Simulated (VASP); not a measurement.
# LiO: molecular dynamics, part 3 of 3

What do the atoms of LiO do when heated? The start is a cell from a database of measured crystal structures.

VASP 6.6.1; PBEsol; plane waves and PAW (O, Li).

So far. Step 2 (Relax the host): The run ended after 6 ionic steps, 0.113 eV below its first step, once forces and stress met EDIFFG = -0.02.

## Step 3: Molecular dynamics (continued)

Second half of the stage. Pair distribution g(r) against r; read off at these points:

```
r (Å)    O-O   O-Li  Li-Li
 0.04      0      0      0
 0.21      0      0      0
 0.39      0      0      0
 0.56      0      0      0
 0.64      0      0      0
 0.81      0      0      0
 0.99      0      0      0
 1.16      0      0      0
 1.33  0.198      0      0
 1.50   2.20      0      0
 1.67  0.188    0.7      0
 1.84  0.137   3.57  0.034
 1.93  0.047   3.89  0.031
 2.10  0.066   2.28  0.159
 2.27  0.068   1.42  0.995
 2.44  0.088  0.621   1.41
 2.61  0.427  0.354   1.70
 2.79   1.06  0.493   2.41
 2.96   2.00  0.724   1.75
 3.04   2.25  0.684   1.48
 3.13   2.38  0.781   1.35
 3.21   2.13  0.785   1.16
 3.39   1.63   0.82   0.83
 3.56   1.23  0.957  0.664
 3.73  0.907  0.911  0.617
 3.90  0.671   0.89   0.79
 4.07  0.838  0.917  0.933
 4.16   1.11  0.858  0.837
 4.33  0.881  0.998  0.676
 4.50  0.553   1.29  0.741
 4.67  0.283   1.41  0.722
 4.84  0.321   1.39   1.09
 5.01  0.805   1.17   1.38
 5.19    1.2   1.08   1.52
 5.36   1.53  0.981   1.27
 5.44   1.44  0.959   1.14
 5.61   1.39  0.827  0.817
 5.79  0.924  0.622  0.739
 5.96  0.982  0.623   0.65
```

Beyond half the shortest lattice vector, 3.1 Å, g(r) counts periodic images.

From every step, with the plain mean of all displacements taken off; figures from the saved frames alone differ a little. The mean square displacement by time:

```
time (fs)  O (Å²)  Li (Å²)
        5  0.0043   0.0099
       10  0.0147   0.0338
       15   0.027   0.0591
       20  0.0386   0.0749
       25  0.0486   0.0804
       30  0.0567   0.0813
       35  0.0624   0.0838
       40   0.066   0.0896
       45  0.0671   0.0945
       50  0.0675   0.0936
       55  0.0673   0.0867
       60  0.0652   0.0785
       65  0.0613   0.0753
       70  0.0558   0.0768
       75  0.0503   0.0767
       80  0.0478   0.0716
       85  0.0507   0.0631
       90  0.0562   0.0567
       95  0.0617   0.0563
      100  0.0639   0.0620
      105  0.0634   0.0745
      110  0.0614   0.0893
      115  0.0599   0.0968
      120  0.0629   0.0936
      125  0.0697   0.0878
      130  0.0776   0.0883
      135  0.0852    0.101
      140  0.0908    0.120
      145  0.0940    0.139
      150  0.0940    0.150
      155  0.0912    0.152
      160  0.0892    0.148
      165  0.0901    0.143
      170  0.0953    0.141
      175   0.104    0.139
      180   0.115    0.135
      185   0.125    0.130
      190   0.130    0.127
      195   0.128    0.123
      200   0.123    0.120
      205   0.119    0.119
      210   0.118    0.115
      215   0.121    0.104
      220   0.127   0.0947
      225   0.134   0.0965
      230   0.138    0.110
      235   0.141    0.130
      240   0.141    0.147
      245   0.139    0.159
```

## Step 4: Molecular dynamics, bad settings

INCAR reads:

```
SYSTEM = LiO
PREC = Normal
ENCUT = 120
EDIFF = 1E-04
NELM = 60
ISMEAR = -1
SIGMA = 0.1034
LREAL = Auto
ALGO = Fast
GGA = PS
LWAVE = .FALSE.
LCHARG = .FALSE.
NCORE = 4
IBRION = 0
NSW = 30
POTIM = 1
TEBEG = 600
MDALGO = 1
ANDERSEN_PROB = 0
ISYM = 0
NWRITE = 1
```

POSCAR reads:

```
LiO
1.0
    6.2619266290      0.0000000000      0.0000000000
   -3.1309633144      5.4229875374      0.0000000000
    0.0000000000      0.0000000000      7.5824850025
O Li
16 16
Direct
    0.3333333334      0.1666666666      0.1490877942
    0.3333333334      0.6666666666      0.1490877942
    0.8333333334      0.1666666666      0.1490877942
    0.8333333334      0.6666666666      0.1490877942
    0.1666666666      0.3333333334      0.6490877942
    0.1666666666      0.8333333334      0.6490877942
    0.6666666667      0.3333333334      0.6490877942
    0.6666666667      0.8333333334      0.6490877942
    0.3333333334      0.1666666666      0.3509122058
    0.3333333334      0.6666666666      0.3509122058
    0.8333333334      0.1666666666      0.3509122058
    0.8333333334      0.6666666666      0.3509122058
    0.1666666666      0.3333333334      0.8509122058
    0.1666666666      0.8333333334      0.8509122058
    0.6666666667      0.3333333334      0.8509122058
    0.6666666667      0.8333333334      0.8509122058
    0.0000000000      0.0000000000      0.5000000000
    0.0000000000      0.5000000000      0.5000000000
    0.5000000000      0.0000000000      0.5000000000
    0.5000000000      0.5000000000      0.5000000000
    0.0000000000      0.0000000000      0.0000000000
    0.0000000000      0.5000000000      0.0000000000
    0.5000000000      0.0000000000      0.0000000000
    0.5000000000      0.5000000000      0.0000000000
    0.3333333334      0.1666666666      0.7500000000
    0.3333333334      0.6666666666      0.7500000000
    0.8333333334      0.1666666666      0.7500000000
    0.8333333334      0.6666666666      0.7500000000
    0.1666666666      0.3333333334      0.2500000000
    0.1666666666      0.8333333334      0.2500000000
    0.6666666667      0.3333333334      0.2500000000
    0.6666666667      0.8333333334      0.2500000000
```

KPOINTS reads:

```
Automatic mesh
0
Gamma
1 1 1
0 0 0
```

Potentials, in the order of the species: O and Li (PBE family, release 64).

The run is started by

```
mpirun -np 4 vasp_gam
```

What it wrote:

```text
[... set-up lines as in an earlier step ...]
 entering main loop
       N       E                     dE             d eps       ncg     rms          rms(c)
DAV:   1     0.133272101809E+03    0.13327E+03   -0.27824E+04   202   0.449E+02
DAV:   2    -0.258262278228E+03   -0.39153E+03   -0.36975E+03   196   0.174E+02
DAV:   3    -0.280732413863E+03   -0.22470E+02   -0.21855E+02   172   0.393E+01
DAV:   4    -0.280976024267E+03   -0.24361E+00   -0.24255E+00   164   0.375E+00
DAV:   5    -0.280981144289E+03   -0.51200E-02   -0.51114E-02   172   0.389E-01    0.729E+01
RMM:   6    -0.185412074463E+03    0.95569E+02   -0.14310E+02   146   0.332E+01    0.349E+01
RMM:   7    -0.175838153360E+03    0.95739E+01   -0.55961E+01   146   0.212E+01    0.906E+00
RMM:   8    -0.176040290099E+03   -0.20214E+00   -0.25081E+00   146   0.493E+00    0.160E+00
RMM:   9    -0.175968378434E+03    0.71912E-01   -0.20972E-01   146   0.124E+00    0.539E-01
RMM:  10    -0.175964683177E+03    0.36953E-02   -0.84384E-02   146   0.828E-01    0.285E-01
RMM:  11    -0.175961902748E+03    0.27804E-02   -0.81340E-03   146   0.257E-01    0.706E-02
RMM:  12    -0.175962483516E+03   -0.58077E-03   -0.42259E-03   146   0.155E-01    0.874E-02
RMM:  13    -0.175962113823E+03    0.36969E-03   -0.96582E-04   138   0.883E-02    0.113E-02
RMM:  14    -0.175962118124E+03   -0.43014E-05   -0.10563E-04    89   0.261E-02
      1 T=   613. E= -.17350724E+03 F= -.17596212E+03 E0= -.17596205E+03  EK= 0.24549E+01 SP= 0.00E+00 SK= 0.00E+00
 bond charge predicted
       N       E                     dE             d eps       ncg     rms          rms(c)
DAV:   1    -0.176335980931E+03   -0.37387E+00   -0.66639E+00   162   0.919E+00    0.253E+00
RMM:   2    -0.176278174420E+03    0.57807E-01   -0.20505E-01   146   0.152E+00    0.112E+00
RMM:   3    -0.176280263524E+03   -0.20891E-02   -0.38812E-02   146   0.613E-01    0.201E-01
RMM:   4    -0.176281396110E+03   -0.11326E-02   -0.33793E-03   146   0.147E-01    0.506E-02
RMM:   5    -0.176281324404E+03    0.71705E-04   -0.52458E-04   117   0.612E-02
      2 T=   693. E= -.17350561E+03 F= -.17628132E+03 E0= -.17628126E+03  EK= 0.27757E+01 SP= 0.00E+00 SK= 0.00E+00
[... from here on, the cycles between the ionic steps are left out ...]
      3 T=   851. E= -.17350401E+03 F= -.17691413E+03 E0= -.17691407E+03  EK= 0.34101E+01 SP= 0.00E+00 SK= 0.00E+00
      4 T=  1095. E= -.17350580E+03 F= -.17789505E+03 E0= -.17789499E+03  EK= 0.43893E+01 SP= 0.00E+00 SK= 0.00E+00
      5 T=  1420. E= -.17351963E+03 F= -.17920783E+03 E0= -.17920775E+03  EK= 0.56882E+01 SP= 0.00E+00 SK= 0.00E+00
      6 T=  1775. E= -.17355695E+03 F= -.18067027E+03 E0= -.18067017E+03  EK= 0.71133E+01 SP= 0.00E+00 SK= 0.00E+00
      7 T=  2040. E= -.17361897E+03 F= -.18179293E+03 E0= -.18179276E+03  EK= 0.81740E+01 SP= 0.00E+00 SK= 0.00E+00
      8 T=  2038. E= -.17366516E+03 F= -.18182984E+03 E0= -.18182950E+03  EK= 0.81647E+01 SP= 0.00E+00 SK= 0.00E+00
      9 T=  1690. E= -.17362701E+03 F= -.18039703E+03 E0= -.18039635E+03  EK= 0.67700E+01 SP= 0.00E+00 SK= 0.00E+00
     10 T=  1201. E= -.17352565E+03 F= -.17833744E+03 E0= -.17833628E+03  EK= 0.48118E+01 SP= 0.00E+00 SK= 0.00E+00
     11 T=   945. E= -.17349266E+03 F= -.17727751E+03 E0= -.17727612E+03  EK= 0.37848E+01 SP= 0.00E+00 SK= 0.00E+00
     12 T=  1063. E= -.17355478E+03 F= -.17781502E+03 E0= -.17781383E+03  EK= 0.42602E+01 SP= 0.00E+00 SK= 0.00E+00
     13 T=  1371. E= -.17360818E+03 F= -.17910129E+03 E0= -.17910041E+03  EK= 0.54931E+01 SP= 0.00E+00 SK= 0.00E+00
     14 T=  1638. E= -.17361679E+03 F= -.18018146E+03 E0= -.18018073E+03  EK= 0.65647E+01 SP= 0.00E+00 SK= 0.00E+00
     15 T=  1753. E= -.17361056E+03 F= -.18063389E+03 E0= -.18063319E+03  EK= 0.70233E+01 SP= 0.00E+00 SK= 0.00E+00
     16 T=  1677. E= -.17359291E+03 F= -.18031156E+03 E0= -.18031088E+03  EK= 0.67186E+01 SP= 0.00E+00 SK= 0.00E+00
     17 T=  1431. E= -.17356172E+03 F= -.17929752E+03 E0= -.17929687E+03  EK= 0.57358E+01 SP= 0.00E+00 SK= 0.00E+00
     18 T=  1096. E= -.17353141E+03 F= -.17792146E+03 E0= -.17792084E+03  EK= 0.43900E+01 SP= 0.00E+00 SK= 0.00E+00
     19 T=   759. E= -.17351332E+03 F= -.17655581E+03 E0= -.17655519E+03  EK= 0.30425E+01 SP= 0.00E+00 SK= 0.00E+00
     20 T=   483. E= -.17350628E+03 F= -.17544091E+03 E0= -.17544029E+03  EK= 0.19346E+01 SP= 0.00E+00 SK= 0.00E+00
     21 T=   291. E= -.17350492E+03 F= -.17467231E+03 E0= -.17467167E+03  EK= 0.11674E+01 SP= 0.00E+00 SK= 0.00E+00
     22 T=   190. E= -.17350527E+03 F= -.17426559E+03 E0= -.17426495E+03  EK= 0.76032E+00 SP= 0.00E+00 SK= 0.00E+00
     23 T=   177. E= -.17350507E+03 F= -.17421476E+03 E0= -.17421415E+03  EK= 0.70969E+00 SP= 0.00E+00 SK= 0.00E+00
     24 T=   255. E= -.17350371E+03 F= -.17452397E+03 E0= -.17452343E+03  EK= 0.10203E+01 SP= 0.00E+00 SK= 0.00E+00
     25 T=   428. E= -.17350209E+03 F= -.17521587E+03 E0= -.17521542E+03  EK= 0.17138E+01 SP= 0.00E+00 SK= 0.00E+00
     26 T=   702. E= -.17350366E+03 F= -.17631737E+03 E0= -.17631699E+03  EK= 0.28137E+01 SP= 0.00E+00 SK= 0.00E+00
     27 T=  1072. E= -.17351574E+03 F= -.17781018E+03 E0= -.17780985E+03  EK= 0.42944E+01 SP= 0.00E+00 SK= 0.00E+00
     28 T=  1492. E= -.17354944E+03 F= -.17952653E+03 E0= -.17952622E+03  EK= 0.59771E+01 SP= 0.00E+00 SK= 0.00E+00
     29 T=  1845. E= -.17361166E+03 F= -.18100274E+03 E0= -.18100238E+03  EK= 0.73911E+01 SP= 0.00E+00 SK= 0.00E+00
 bond charge predicted
 prediction of wavefunctions
       N       E                     dE             d eps       ncg     rms          rms(c)
DAV:   1    -0.181436034585E+03   -0.43337E+00   -0.62592E-02   204   0.877E+00    0.314E-01
RMM:   2    -0.181447636326E+03   -0.11602E-01   -0.13544E-01   146   0.100E+00    0.144E-01
RMM:   3    -0.181448468456E+03   -0.83213E-03   -0.91458E-03   149   0.263E-01    0.802E-02
RMM:   4    -0.181448632152E+03   -0.16370E-03   -0.11328E-03   137   0.881E-02    0.187E-02
RMM:   5    -0.181448654278E+03   -0.22126E-04   -0.18279E-04    95   0.351E-02
     30 T=  1940. E= -.17367536E+03 F= -.18144865E+03 E0= -.18144815E+03  EK= 0.77733E+01 SP= 0.00E+00 SK= 0.00E+00
Information: wavefunction orthogonal band   73  0.7952
 bond charge predicted
 prediction of wavefunctions
 wavefunctions rotated
```

Elapsed: 5.6 s, on 4 MPI ranks of AMD EPYC 9R45, shared host; peak memory 0.31 GiB.

From OUTCAR (step 4):

```text
 Found      1 irreducible k-points:

   dimension x,y,z NGX =    18 NGY =   18 NGZ =   20
   dimension x,y,z NGXF=    36 NGYF=   36 NGZF=   40

   ENCUT  =  120.0 eV   8.82 Ry    2.97 a.u.   5.59  5.59  6.77*2*pi/ulx,y,z

   NELECT =     112.0000    total number of electrons

 E-fermi :   5.8301

 k-point     1 :       0.0000    0.0000    0.0000
  band No.  band energies     occupation
    ...
     52       4.0359      2.00000
     53       4.1309      2.00000
     54       4.3821      2.00000
     55       4.8554      1.99984
     56       4.9352      1.99965
     57       6.6854      0.00051
     58       8.0105      0.00000
     59       8.7061      0.00000
     60       8.8560      0.00000
     61       9.1063      0.00000
    ...

  energy-cutoff  :      120.00
  volume of cell :      257.49
      direct lattice vectors                 reciprocal lattice vectors
     6.261926629  0.000000000  0.000000000     0.159695260  0.092200101  0.000000000
    -3.130963314  5.422987537  0.000000000     0.000000000  0.184400202  0.000000000
     0.000000000  0.000000000  7.582485003     0.000000000  0.000000000  0.131882885

 POSITION                                       TOTAL-FORCE (eV/Angst)
 -----------------------------------------------------------------------------------
      1.62418      1.04765      1.18318         0.379956      0.024875     -3.882680
     -0.08063      3.71597      1.22345        -0.029501     -0.333861      5.274008
      4.89035      0.91794      1.34941         0.010238     -0.702363     -1.413814
      3.06028      3.47188      1.19688         0.050796      0.483615      2.565090
      0.01664      1.68743      4.97789        -0.611102      0.292187      1.687335
     -1.44038      4.48481      5.03015        -0.199030     -0.463717     -6.594547
      3.19561      1.99950      4.92367        -0.011263     -1.010844      0.537940
      1.51413      4.51478      5.00802        -0.204747      0.493458     -6.377609
      1.32117      0.85693      2.42808        -0.443071     -0.380828      3.712355
     -0.08768      3.62539      2.70643         0.428805      1.163598     -5.548925
      4.80126      1.09651      2.65137        -0.539729     -0.370502      1.264102
      2.93114      3.40028      2.54070         0.713807      0.135603     -2.456117
      0.00476      1.68611      6.32248         0.166424      0.225031     -1.736840
     -1.48198      4.61605      6.30166        -0.077466      0.080791      6.749064
      3.06654      1.91450      6.24604         0.577428     -0.550878      0.399788
      1.60393      4.42390      6.28063         0.346304      0.312787      6.918310
      2.98574      5.36257      3.79007         0.277034      0.031725      0.022993
     -1.48368      2.76211      3.83690        -0.245697     -0.128316      0.032236
      3.19902      0.08408      3.88659        -0.196654     -0.123729     -0.263505
      1.59126      2.63685      3.88393        -0.401222      0.117957     -0.393393
      0.12592      0.03537      7.47869        -0.015565     -0.144715      0.446289
     -1.48500      2.59434      0.08818        -0.404762      0.373433     -0.184310
     -0.01089      5.38119      0.17895         0.044087      0.211732     -0.532339
      1.59654      2.73147      0.03368        -0.129033      0.039178     -0.244254
      1.65556      0.89342      5.59678        -0.154527      0.263104      0.000333
      0.02042      3.50155      5.74799         0.022882      0.107179     -0.075077
      4.60062      0.87040      5.78927         0.154431      0.143746     -0.220764
      3.22036      3.70567      5.74672         0.057115     -0.012159     -0.220233
      0.03874      1.99344      1.82317         0.277575     -0.344178      0.373271
     -1.73919      4.50476      1.98200         0.120756     -0.435193     -0.165839
      3.17155      1.63959      1.92738         0.063472      0.396774      0.196696
      1.54620      4.51423      1.94865        -0.034974      0.122623     -0.065853
 -----------------------------------------------------------------------------------
    total drift:                               -0.007233      0.018112     -0.196292

  FREE ENERGIE OF THE ION-ELECTRON SYSTEM (eV)
  ---------------------------------------------------
  free  energy   TOTEN  =      -181.4486542777 eV

  energy  without entropy=     -181.4476395740  energy(sigma->0) =     -181.44814693

[... 3 parts as in an earlier step ...]

[... 1 further part left out ...]
```

The fault in the input: cutoff far too low. The run ended without an error.

## Step 5: Results

```json
{
  "stage 1 (nhc, 1200 to 1200 K)": "mean temperature over the second half 1246 K"
}
```

Over the second half of the last stage the temperature averages 1246 K, against a target of 1200 K at its end. The stage lasts 249 fs, and over its second half the mean square displacements average 0.11 Å² for O and 0.13 Å² for Li. The run is short and the cell small, so averages carry sampling noise and a crystal can overheat past its melting point. The potential energy still drifts in the second half, so the structure has not settled and the averages are not those of equilibrium. Pair distances beyond half the cell's width count periodic images.

[Lines on the potential files, build, host, timing and source positions are cut from VASP's logs without a mark.]

[Logs are printed without paths, hosts, clocks, repeated set-up lines and the standing remarks that a program may print on its own settings, such as how far it seeks lower states.]

[Hosts, paths, dates, database ids (printed as entryN), source tags and the programs' standing remarks are cut or masked in the printed files.]

[Runs that stopped without an error message from VASP are left out.]
